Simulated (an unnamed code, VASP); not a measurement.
# MgHgO2 in two plane-wave programs, part 2 of 2

Aim: how closely do two programs agree when they are given the same cell, functional and k mesh? The cell is invented: As first built, before any earlier steps moved the atoms: it takes the BaSrO2 structure with some of its atoms replaced by other elements, volume scaled by an estimate. It may not be a known or stable phase. The cell comes out of the VASP series on this material, whose earlier steps may have relaxed, scaled or displaced it; both programs get it as it stands.

VASP 6.6.1 and the unnamed code.

So far: The structure; the unnamed code: band structure, PBE; VASP: band structure, PBE; Side by side.

**5. VASP: band structure, PBE, spin-orbit coupling**

Level of this step: PBE, spin-orbit coupling; plane waves and PAW (Hg, Mg, O); invented cell (VASP).

Levels along a path test the potential and the projectors away from the mesh points.

INCAR reads:

```
SYSTEM = MgHgO2
PREC = Accurate
ENCUT = 520
EDIFF = 1E-06
NELM = 100
ISMEAR = 0
SIGMA = 0.05
LREAL = .FALSE.
ALGO = Normal
GGA = PE
LNONCOLLINEAR = .TRUE.
MAGMOM = 0 0 0 0 0 0 0 0 0 0 0 0
NBANDS = 38
GGA_COMPAT = .FALSE.
LASPH = .TRUE.
LSORBIT = .TRUE.
LORBIT = 11
LWAVE = .FALSE.
LCHARG = .FALSE.
KPAR = 2
```

POSCAR reads:

```
MgHgO2
1.0
    3.3285917609      0.0000000000      0.0000000000
    0.0000000000      3.3285917609      0.0000000000
    0.0000000000      0.0000000000      4.6680477261
Hg Mg O
1 1 2
Direct
    0.0000000000      0.0000000000      0.0000000000
    0.5000000000      0.5000000000      0.5000000000
    0.5000000000      0.5000000000      0.0000000000
    0.0000000000      0.0000000000      0.5000000000
```

KPOINTS reads:

```
Automatic mesh
0
Gamma
7 7 5
0 0 0
```

KPOINTS_OPT reads:

```
Line mode
16
Line-mode
Reciprocal
  0.00000000   0.00000000   0.00000000 GAMMA
  0.00000000   0.50000000   0.00000000 X

  0.00000000   0.50000000   0.00000000 X
  0.50000000   0.50000000   0.00000000 M

  0.50000000   0.50000000   0.00000000 M
  0.00000000   0.00000000   0.00000000 GAMMA

  0.00000000   0.00000000   0.00000000 GAMMA
  0.00000000   0.00000000   0.50000000 Z

  0.00000000   0.00000000   0.50000000 Z
  0.00000000   0.50000000   0.50000000 R

  0.00000000   0.50000000   0.50000000 R
  0.50000000   0.50000000   0.50000000 A

  0.50000000   0.50000000   0.50000000 A
  0.00000000   0.00000000   0.50000000 Z

  0.00000000   0.50000000   0.00000000 X
  0.00000000   0.50000000   0.50000000 R

  0.50000000   0.50000000   0.00000000 M
  0.50000000   0.50000000   0.50000000 A
```

The projector-augmented-wave data sets are Hg, Mg and O (PBE family, release 64).

On the command line:

```
$ mpirun -np 2 vasp_ncl
```

Numbers of over 12 decimals in the logs are rounded to 6 here.

The program printed:

```text
[... set-up lines as in an earlier step ...]
 entering main loop
       N       E                     dE             d eps       ncg     rms          rms(c)
DAV:   1     0.196631025389E+03    0.19663E+03   -0.13271E+04  2280   0.131E+03
DAV:   2    -0.595522193365E+01   -0.20259E+03   -0.18984E+03  2518   0.330E+02
DAV:   3    -0.199322243433E+02   -0.13977E+02   -0.13794E+02  2720   0.923E+01
DAV:   4    -0.200574337713E+02   -0.12521E+00   -0.12494E+00  2500   0.929E+00
[...]
DAV:  13    -0.166284067252E+02   -0.93546E-05   -0.31617E-05  2488   0.498E-02    0.161E-02
DAV:  14    -0.166284053109E+02    0.14143E-05   -0.42854E-06  2470   0.192E-02    0.558E-03
DAV:  15    -0.166284054841E+02   -0.17327E-06   -0.39303E-06  2430   0.170E-02
   1 F= -.16628405E+02 E0= -.16627087E+02  d E =-.263773E-02  mag=    -0.0000     0.0000    -0.0000
 Start KPOINTS_OPT (optional k-point list driver)
k-point batch [1-30\144]
       N       E                     dE             ncg
DAV:   1     0.379725272591E+04   -0.13356E+05     2280
DAV:   2    -0.202225903219E+04   -0.58195E+04     2516
DAV:   3    -0.240752017419E+04   -0.38526E+03     2762
DAV:   4    -0.241093403565E+04   -0.34139E+01     2500
DAV:   5    -0.241095458142E+04   -0.20546E-01     2624
DAV:   6    -0.241095480046E+04   -0.21904E-03     2570
DAV:   7    -0.241095480401E+04   -0.35514E-05     2092
DAV:   8    -0.241095480411E+04   -0.10002E-06     1698
[...]
k-point batch [121-144\144]
       N       E                     dE             ncg
DAV:   1     0.734405499929E+04   -0.21353E+05     1832
DAV:   2     0.287159604716E+04   -0.44725E+04     2038
DAV:   3     0.258240717330E+04   -0.28919E+03     2170
DAV:   4     0.257986312659E+04   -0.25440E+01     2060
DAV:   5     0.257984666440E+04   -0.16462E-01     2130
DAV:   6     0.257984646227E+04   -0.20214E-03     2092
DAV:   7     0.257984645810E+04   -0.41707E-05     1696
DAV:   8     0.257984645795E+04   -0.14975E-06     1538
```

Hardware: 2 MPI ranks of AMD EPYC 9R14 (Zen 4), shared host.

OUTCAR, selected parts (step 5):

```text
  Total       -0.0424712     -0.0424712      0.0115201      0.0000000      0.0000000      0.0000000
  in kB       -1.3156768     -1.3156768      0.3568699      0.0000000      0.0000000      0.0000000
  external PRESSURE =      -0.7581612 kB  Pullay stress =       0.0000000 kB

  FREE ENERGIE OF THE ION-ELECTRON SYSTEM (eV)
  ---------------------------------------------------
  free  energy   TOTEN  =       -16.6284054841 eV

  energy  without entropy=      -16.6257677520  energy(sigma->0) =      -16.62708662

 magnetization (x)
# of ion       s       p       d       tot
------------------------------------------
    1        0.000   0.000   0.000   0.000
    2        0.000   0.000   0.000   0.000
    3        0.000   0.000   0.000   0.000
    4        0.000   0.000   0.000   0.000
--------------------------------------------------
tot          0.000   0.000   0.000   0.000

 magnetization (y)
# of ion       s       p       d       tot
------------------------------------------
    1        0.000   0.000   0.000   0.000
    2        0.000   0.000   0.000   0.000
    3        0.000   0.000   0.000   0.000
    4        0.000  -0.000   0.000  -0.000
--------------------------------------------------
tot          0.000  -0.000   0.000  -0.000

 magnetization (z)
# of ion       s       p       d       tot
------------------------------------------
    1        0.000  -0.000   0.000  -0.000
    2       -0.000   0.000   0.000   0.000
    3        0.000   0.000   0.000   0.000
    4        0.000   0.000   0.000   0.000
--------------------------------------------------
tot          0.000   0.000   0.000   0.000

[... 2 parts as in an earlier step ...]

[... 2 further parts left out ...]
[key lines of the parts left out:]
E-fermi :   3.3217
```

The run ends at a pressure of -0.08 GPa.

**6. The unnamed code: band structure, PBE, spin-orbit coupling**

The same cell, functional, mesh and smearing now go to the unnamed code, which takes its cutoff from its data sets.

The cell comes out of the VASP series on this material, whose earlier steps may have relaxed, scaled or displaced it; both programs get it as it stands.

input.yaml reads:

```yaml
crystal:
  lattice:
    - [3.3285917609, 0.0, 0.0]
    - [0.0, 3.3285917609, 0.0]
    - [0.0, 0.0, 4.6680477261]
  atoms:
    - { symbol: Hg, position: [0.0, 0.0, 0.0] }
    - { symbol: Mg, position: [0.5, 0.5, 0.5] }
    - { symbol: O, position: [0.5, 0.5, 0.0] }
    - { symbol: O, position: [0.0, 0.0, 0.5] }
hamiltonian:
  xc: pbe
  pseudopotentials: { kind: paw_fr }
magnetization:
  noncollinear: true
  spin_orbit: true
kpoints:
  mp_grid: { grid: [7, 7, 5] }
  band_path:
    path:
      - [0.0, 0.0, 0.0]
      - [0.0, 0.13333, 0.0]
      - [0.0, 0.3, 0.0]
      - [0.0, 0.46667, 0.0]
      - [0.1, 0.5, 0.0]
      - [0.26667, 0.5, 0.0]
      - [0.43333, 0.5, 0.0]
      - [0.43333, 0.43333, 0.0]
      - [0.26667, 0.26667, 0.0]
      - [0.1, 0.1, 0.0]
      - [0.0, 0.0, 0.03333]
      - [0.0, 0.0, 0.2]
      - [0.0, 0.0, 0.36667]
      - [0.0, 0.0, 0.5]
      - [0.0, 0.16667, 0.5]
      - [0.0, 0.3, 0.5]
      - [0.0, 0.46667, 0.5]
      - [0.1, 0.5, 0.5]
      - [0.26667, 0.5, 0.5]
      - [0.43333, 0.5, 0.5]
      - [0.43333, 0.43333, 0.5]
      - [0.26667, 0.26667, 0.5]
      - [0.1, 0.1, 0.5]
      - [0.0, 0.5, 0.03333]
      - [0.0, 0.5, 0.2]
      - [0.0, 0.5, 0.36667]
      - [0.5, 0.5, 0.0]
      - [0.5, 0.5, 0.16667]
      - [0.5, 0.5, 0.33333]
      - [0.5, 0.5, 0.5]
    npoints: 1
scf:
  occupations: { method: gaussian, width: 0.05 }
  n_extra_bands: 16
output:
  forces: true
  stress: true
  eigenvalues: true
```

On the command line:

```
$ dft run input.yaml --threads 2 --pin off --max-ram 4608MiB --backend cpu --events-out ev --progress --plain --runs-dir out
```

The program printed:

```text
[...]
non-collinear run that drives no moment, with spin-orbit: no starting moment large enough to seed its density (crystal.atoms[].spin), no starting occupations that ask for one, no magnetisation constraint and no magnetic field, so the semilocal B_xc is pinned to zero
Crystal: 4 atoms, lattice volume = 51.720 Å³
[...]
k-point 1: bands = [... 38 lower, 8.9526, 8.9526, 9.0095, 9.0095, 11.0605, 11.0605, 14.9011, 14.9011, ... 12 higher]
  k-point 2: bands = [... 38 lower, 9.0030, 9.0030, 9.0935, 9.0935, 13.0550, 13.0550, 14.6590, 14.6590, ... 12 higher]
  k-point 29: bands = [... 38 lower, 8.1958, 8.1958, 9.4259, 9.4259, 14.8122, 14.8122, 17.5334, 17.5334, ... 12 higher]
[key lines of the parts left out:]
SCF converged after 11 iterations
Magnetization: |M| = 0.0000 μB,  M = (+0.0000, +0.0000, +0.0000) μB
Free energy (F): -16912.579861 eV
Fermi energy:    11.109134 eV
P = ⅓ Tr σ = -0.7244 GPa (-7.244 kbar)
```

Wall time 16 s (2 threads of Arm Neoverse V1, shared host); peak memory 0.5 GiB.

**7. Differences**

What differs besides the data sets and the points named for the pairs above, as far as they apply: spin-orbit coupling enters by fully relativistic files in the unnamed code and inside the spheres in VASP; the data sets hold 42 valence electrons in the unnamed code (fully relativistic PAW (standard-fr) files) and 26 in VASP. Total energies have different zeros and are not compared.

The two programs side by side:

```csv
quantity,unnamed code,VASP,difference
pressure (GPa),-0.72,-0.08,-0.65
```

Levels from 3 eV below to 2 eV above the Fermi level differ by 19 meV r.m.s. and 50 meV at most; each VASP level is matched to the nearest of the unnamed code, which flatters the figure a little. The unnamed code's pressure holds a Pulay correction of 0.48 GPa; VASP's holds none.

**8. VASP: electric field gradients, PBE**

Field gradients test the density near the nuclei, where the PAW reconstruction matters most.

INCAR reads:

```
SYSTEM = MgHgO2
PREC = Accurate
ENCUT = 520
EDIFF = 1E-07
NELM = 100
ISMEAR = 0
SIGMA = 0.05
LREAL = .FALSE.
ALGO = Normal
GGA = PE
NBANDS = 19
LORBIT = 11
LWAVE = .FALSE.
LCHARG = .FALSE.
KPAR = 2
LEFG = .TRUE.
LASPH = .TRUE.
```

POSCAR is that of step 5.

KPOINTS reads:

```
Automatic mesh
0
Gamma
8 8 6
0 0 0
```

On the command line:

```
$ mpirun -np 2 vasp_std
```

The program printed:

```text
[... set-up lines as in an earlier step ...]
 entering main loop
       N       E                     dE             d eps       ncg     rms          rms(c)
DAV:   1     0.177959575125E+03    0.17796E+03   -0.13879E+04  2312   0.130E+03
DAV:   2    -0.869480656215E+01   -0.18665E+03   -0.17902E+03  2515   0.312E+02
DAV:   3    -0.197415150544E+02   -0.11047E+02   -0.10937E+02  2695   0.803E+01
DAV:   4    -0.198212181486E+02   -0.79703E-01   -0.79651E-01  2485   0.720E+00
[...]
DAV:  13    -0.163887334648E+02   -0.23694E-05   -0.92846E-06  2672   0.421E-02    0.552E-03
DAV:  14    -0.163887337332E+02   -0.26838E-06   -0.12479E-06  2417   0.895E-03    0.295E-03
DAV:  15    -0.163887336506E+02    0.82533E-07   -0.19475E-07  1943   0.485E-03
ion   1
     0.0000000    -0.0000000    -0.0000000    -0.5678028     0.0000000    -0.0000000
     0.0000680    -0.0000000    -0.0000000    -0.5678028     0.0000000    -0.0000000
     0.0000937    -0.0000000    -0.0000000    -0.5678028     0.0000000    -0.0000000
     0.0001290    -0.0000000    -0.0000000    -0.5678027     0.0000000    -0.0000000
[...]
0.0000000    -0.0000000    -0.0000000    33.0643350    -0.0000000     0.0000000
     0.0000293    -0.0000000    -0.0000000    33.0643270    -0.0000000     0.0000000
     0.0000403    -0.0000000    -0.0000000    33.0643217    -0.0000000     0.0000000
     0.0000555    -0.0000000    -0.0000000    33.0643127    -0.0000000     0.0000000
     0.0000765    -0.0000000    -0.0000000    33.0642975    -0.0000000     0.0000000

ion   4
     0.0000000     0.0000000     0.0000000   -13.9873471     0.0000000    -0.0000000
     0.0000293     0.0000000     0.0000000   -13.9873470     0.0000000    -0.0000000
     0.0000403     0.0000000     0.0000000   -13.9873469     0.0000000    -0.0000000
     0.0000555     0.0000000     0.0000000   -13.9873467     0.0000000    -0.0000000
     0.0000765     0.0000000     0.0000000   -13.9873464     0.0000000    -0.0000000

     0.0000000     0.0000000     0.0000000   -38.6827243     0.0000000    -0.0000000
     0.0000293     0.0000000     0.0000000   -38.6827149     0.0000000    -0.0000000
     0.0000403     0.0000000     0.0000000   -38.6827087     0.0000000    -0.0000000
     0.0000555     0.0000000     0.0000000   -38.6826980     0.0000000    -0.0000000
     0.0000765     0.0000000     0.0000000   -38.6826801     0.0000000    -0.0000000

   1 F= -.16388734E+02 E0= -.16388035E+02  d E =-.139735E-02
```

From OUTCAR (step 8):

```text
  Total        0.0269309      0.0269309      0.0007418      0.0000000      0.0000000     -0.0000000
  in kB        0.8342663      0.8342663      0.0229804      0.0000000      0.0000000     -0.0000000
  external PRESSURE =       0.5638376 kB  Pullay stress =       0.0000000 kB

  FREE ENERGIE OF THE ION-ELECTRON SYSTEM (eV)
  ---------------------------------------------------
  free  energy   TOTEN  =       -16.3887336506 eV

  energy  without entropy=      -16.3873363004  energy(sigma->0) =      -16.38803498

[... 2 parts as in an earlier step ...]

[... 2 further parts left out ...]
[key lines of the parts left out:]
E-fermi :   3.4168
```

The run ends at a pressure of 0.06 GPa.

**9. The unnamed code: electric field gradients, PBE**

The same cell, functional, mesh and smearing now go to the unnamed code, which takes its cutoff from its data sets.

The cell comes out of the VASP series on this material, whose earlier steps may have relaxed, scaled or displaced it; both programs get it as it stands.

input.yaml reads:

```yaml
crystal:
  lattice:
    - [3.3285917609, 0.0, 0.0]
    - [0.0, 3.3285917609, 0.0]
    - [0.0, 0.0, 4.6680477261]
  atoms:
    - { symbol: Hg, position: [0.0, 0.0, 0.0] }
    - { symbol: Mg, position: [0.5, 0.5, 0.5] }
    - { symbol: O, position: [0.5, 0.5, 0.0] }
    - { symbol: O, position: [0.0, 0.0, 0.5] }
hamiltonian:
  xc: pbe
  pseudopotentials: { kind: paw }
kpoints:
  mp_grid: { grid: [8, 8, 6] }
scf:
  occupations: { method: gaussian, width: 0.05 }
  n_extra_bands: 5
output:
  forces: true
  stress: true
  eigenvalues: true
  efg: {}
```

On the command line:

```
$ dft run input.yaml --threads 2 --pin off --max-ram 4608MiB --backend cpu --events-out ev --progress --plain --runs-dir out
```

The program printed:

```text
[...]
Hg: output.efg is read without spin–orbit coupling, which moves field gradients at and beside such atoms by some per cent and up to a factor of two; PAW files take it under magnetization.noncollinear and magnetization.spin_orbit
[...]
Crystal: 4 atoms, lattice volume = 51.720 Å³
[...]
k-point 0: bands = [... 17 lower, 7.9561, 8.8926, 8.9498, 8.9498, 9.4335, 14.7407, 18.9974, 19.4232, ... 1 higher]
  k-point 1: bands = [... 17 lower, 8.0461, 8.1567, 8.9636, 8.9636, 10.7101, 14.8599, 19.0398, 19.3662, ... 1 higher]
  k-point 2: bands = [... 17 lower, 8.2080, 8.2080, 8.9989, 8.9989, 12.4242, 14.8395, 19.2537, 19.5696, ... 1 higher]
  k-point 59: bands = [... 17 lower, 7.7203, 7.9756, 7.9756, 8.7971, 15.0136, 17.8010, 18.2940, 18.2940, ... 1 higher]
[key lines of the parts left out:]
SCF converged after 7 iterations
Free energy (F): -16871.949887 eV
Fermi energy:    11.189576 eV
P = ⅓ Tr σ = -0.4965 GPa (-4.965 kbar)
```

The job ended after 2.8 s (2 threads; peak memory 0.41 GiB; 4.7 s of CPU time).

The run ends at a pressure of -0.50 GPa.

**10. Differences**

What differs besides the data sets and the points named for the pairs above, as far as they apply: the unnamed code adds the response of the frozen cores to the gradients, VASP leaves it out. Total energies have different zeros and are not compared.

Compared:

```csv
quantity,unnamed code,VASP,difference
pressure (GPa),-0.50,0.06,-0.55
Vzz at Hg1 (V/Å²),-9.8,-15.8,+6.0
Vzz at O3 (V/Å²),-39.8,-42.0,+2.2
Vzz at O4 (V/Å²),47.0,49.3,-2.3
```

The unnamed code's pressure holds a Pulay correction of 0.48 GPa; VASP's holds none.

**11. Further runs**

The difference is large enough to ask for its cause, so further runs change the set-up of one program at a time, as the table lists.

```csv
run,difference in Vzz at Hg1 (V/Å²)
as above,6.0
"cores kept as stored, as VASP does",3.8
The unnamed code's larger PAW set (cutoff 1000 eV),3.3
```

Wall times of the further runs, in the table's order: the unnamed code 2.7 s and the unnamed code 10 s, on 2 threads of Arm Neoverse V1, shared host.

**12. What came out**

```yaml
r_m_s_difference_of_levels_near_the_fermi_level_band_structure_pbe: 15 meV
difference_in_pressure_band_structure_pbe: -0.52 GPa
r_m_s_difference_of_levels_near_the_fermi_level_band_structure_pbe_spin_orbit_coupling: 19 meV
difference_in_pressure_band_structure_pbe_spin_orbit_coupling: -0.65 GPa
difference_in_vzz_at_hg1_electric_field_gradients_pbe: 6.0 V/Å²
difference_in_pressure_electric_field_gradients_pbe: -0.55 GPa
```

In words: The difference in pressure is -0.65 GPa (band structure, PBE, spin-orbit coupling), within the 1 GPa picked in this series as the mark of a large difference. For electric field gradients, PBE: the unnamed code's larger PAW set (cutoff 1000 eV) cuts the difference in Vzz at Hg1 from 6.0 to 3.3 V/Å²; whether that points to the cause isn't shown, since only the unnamed code's side was varied. 1 further run on this material is not shown. How closely two codes agree says nothing of how well the functional describes the real material.

[Lines on the potential files, build, host, timing and source positions are cut from VASP's logs without a mark.]

[Logs are printed without paths, hosts, clocks, repeated set-up lines and the standing remarks that a program may print on its own settings, such as how far it seeks lower states.]

[Hosts, paths, dates, database ids (printed as entryN), source tags and the programs' standing remarks are cut or masked in the printed files.]
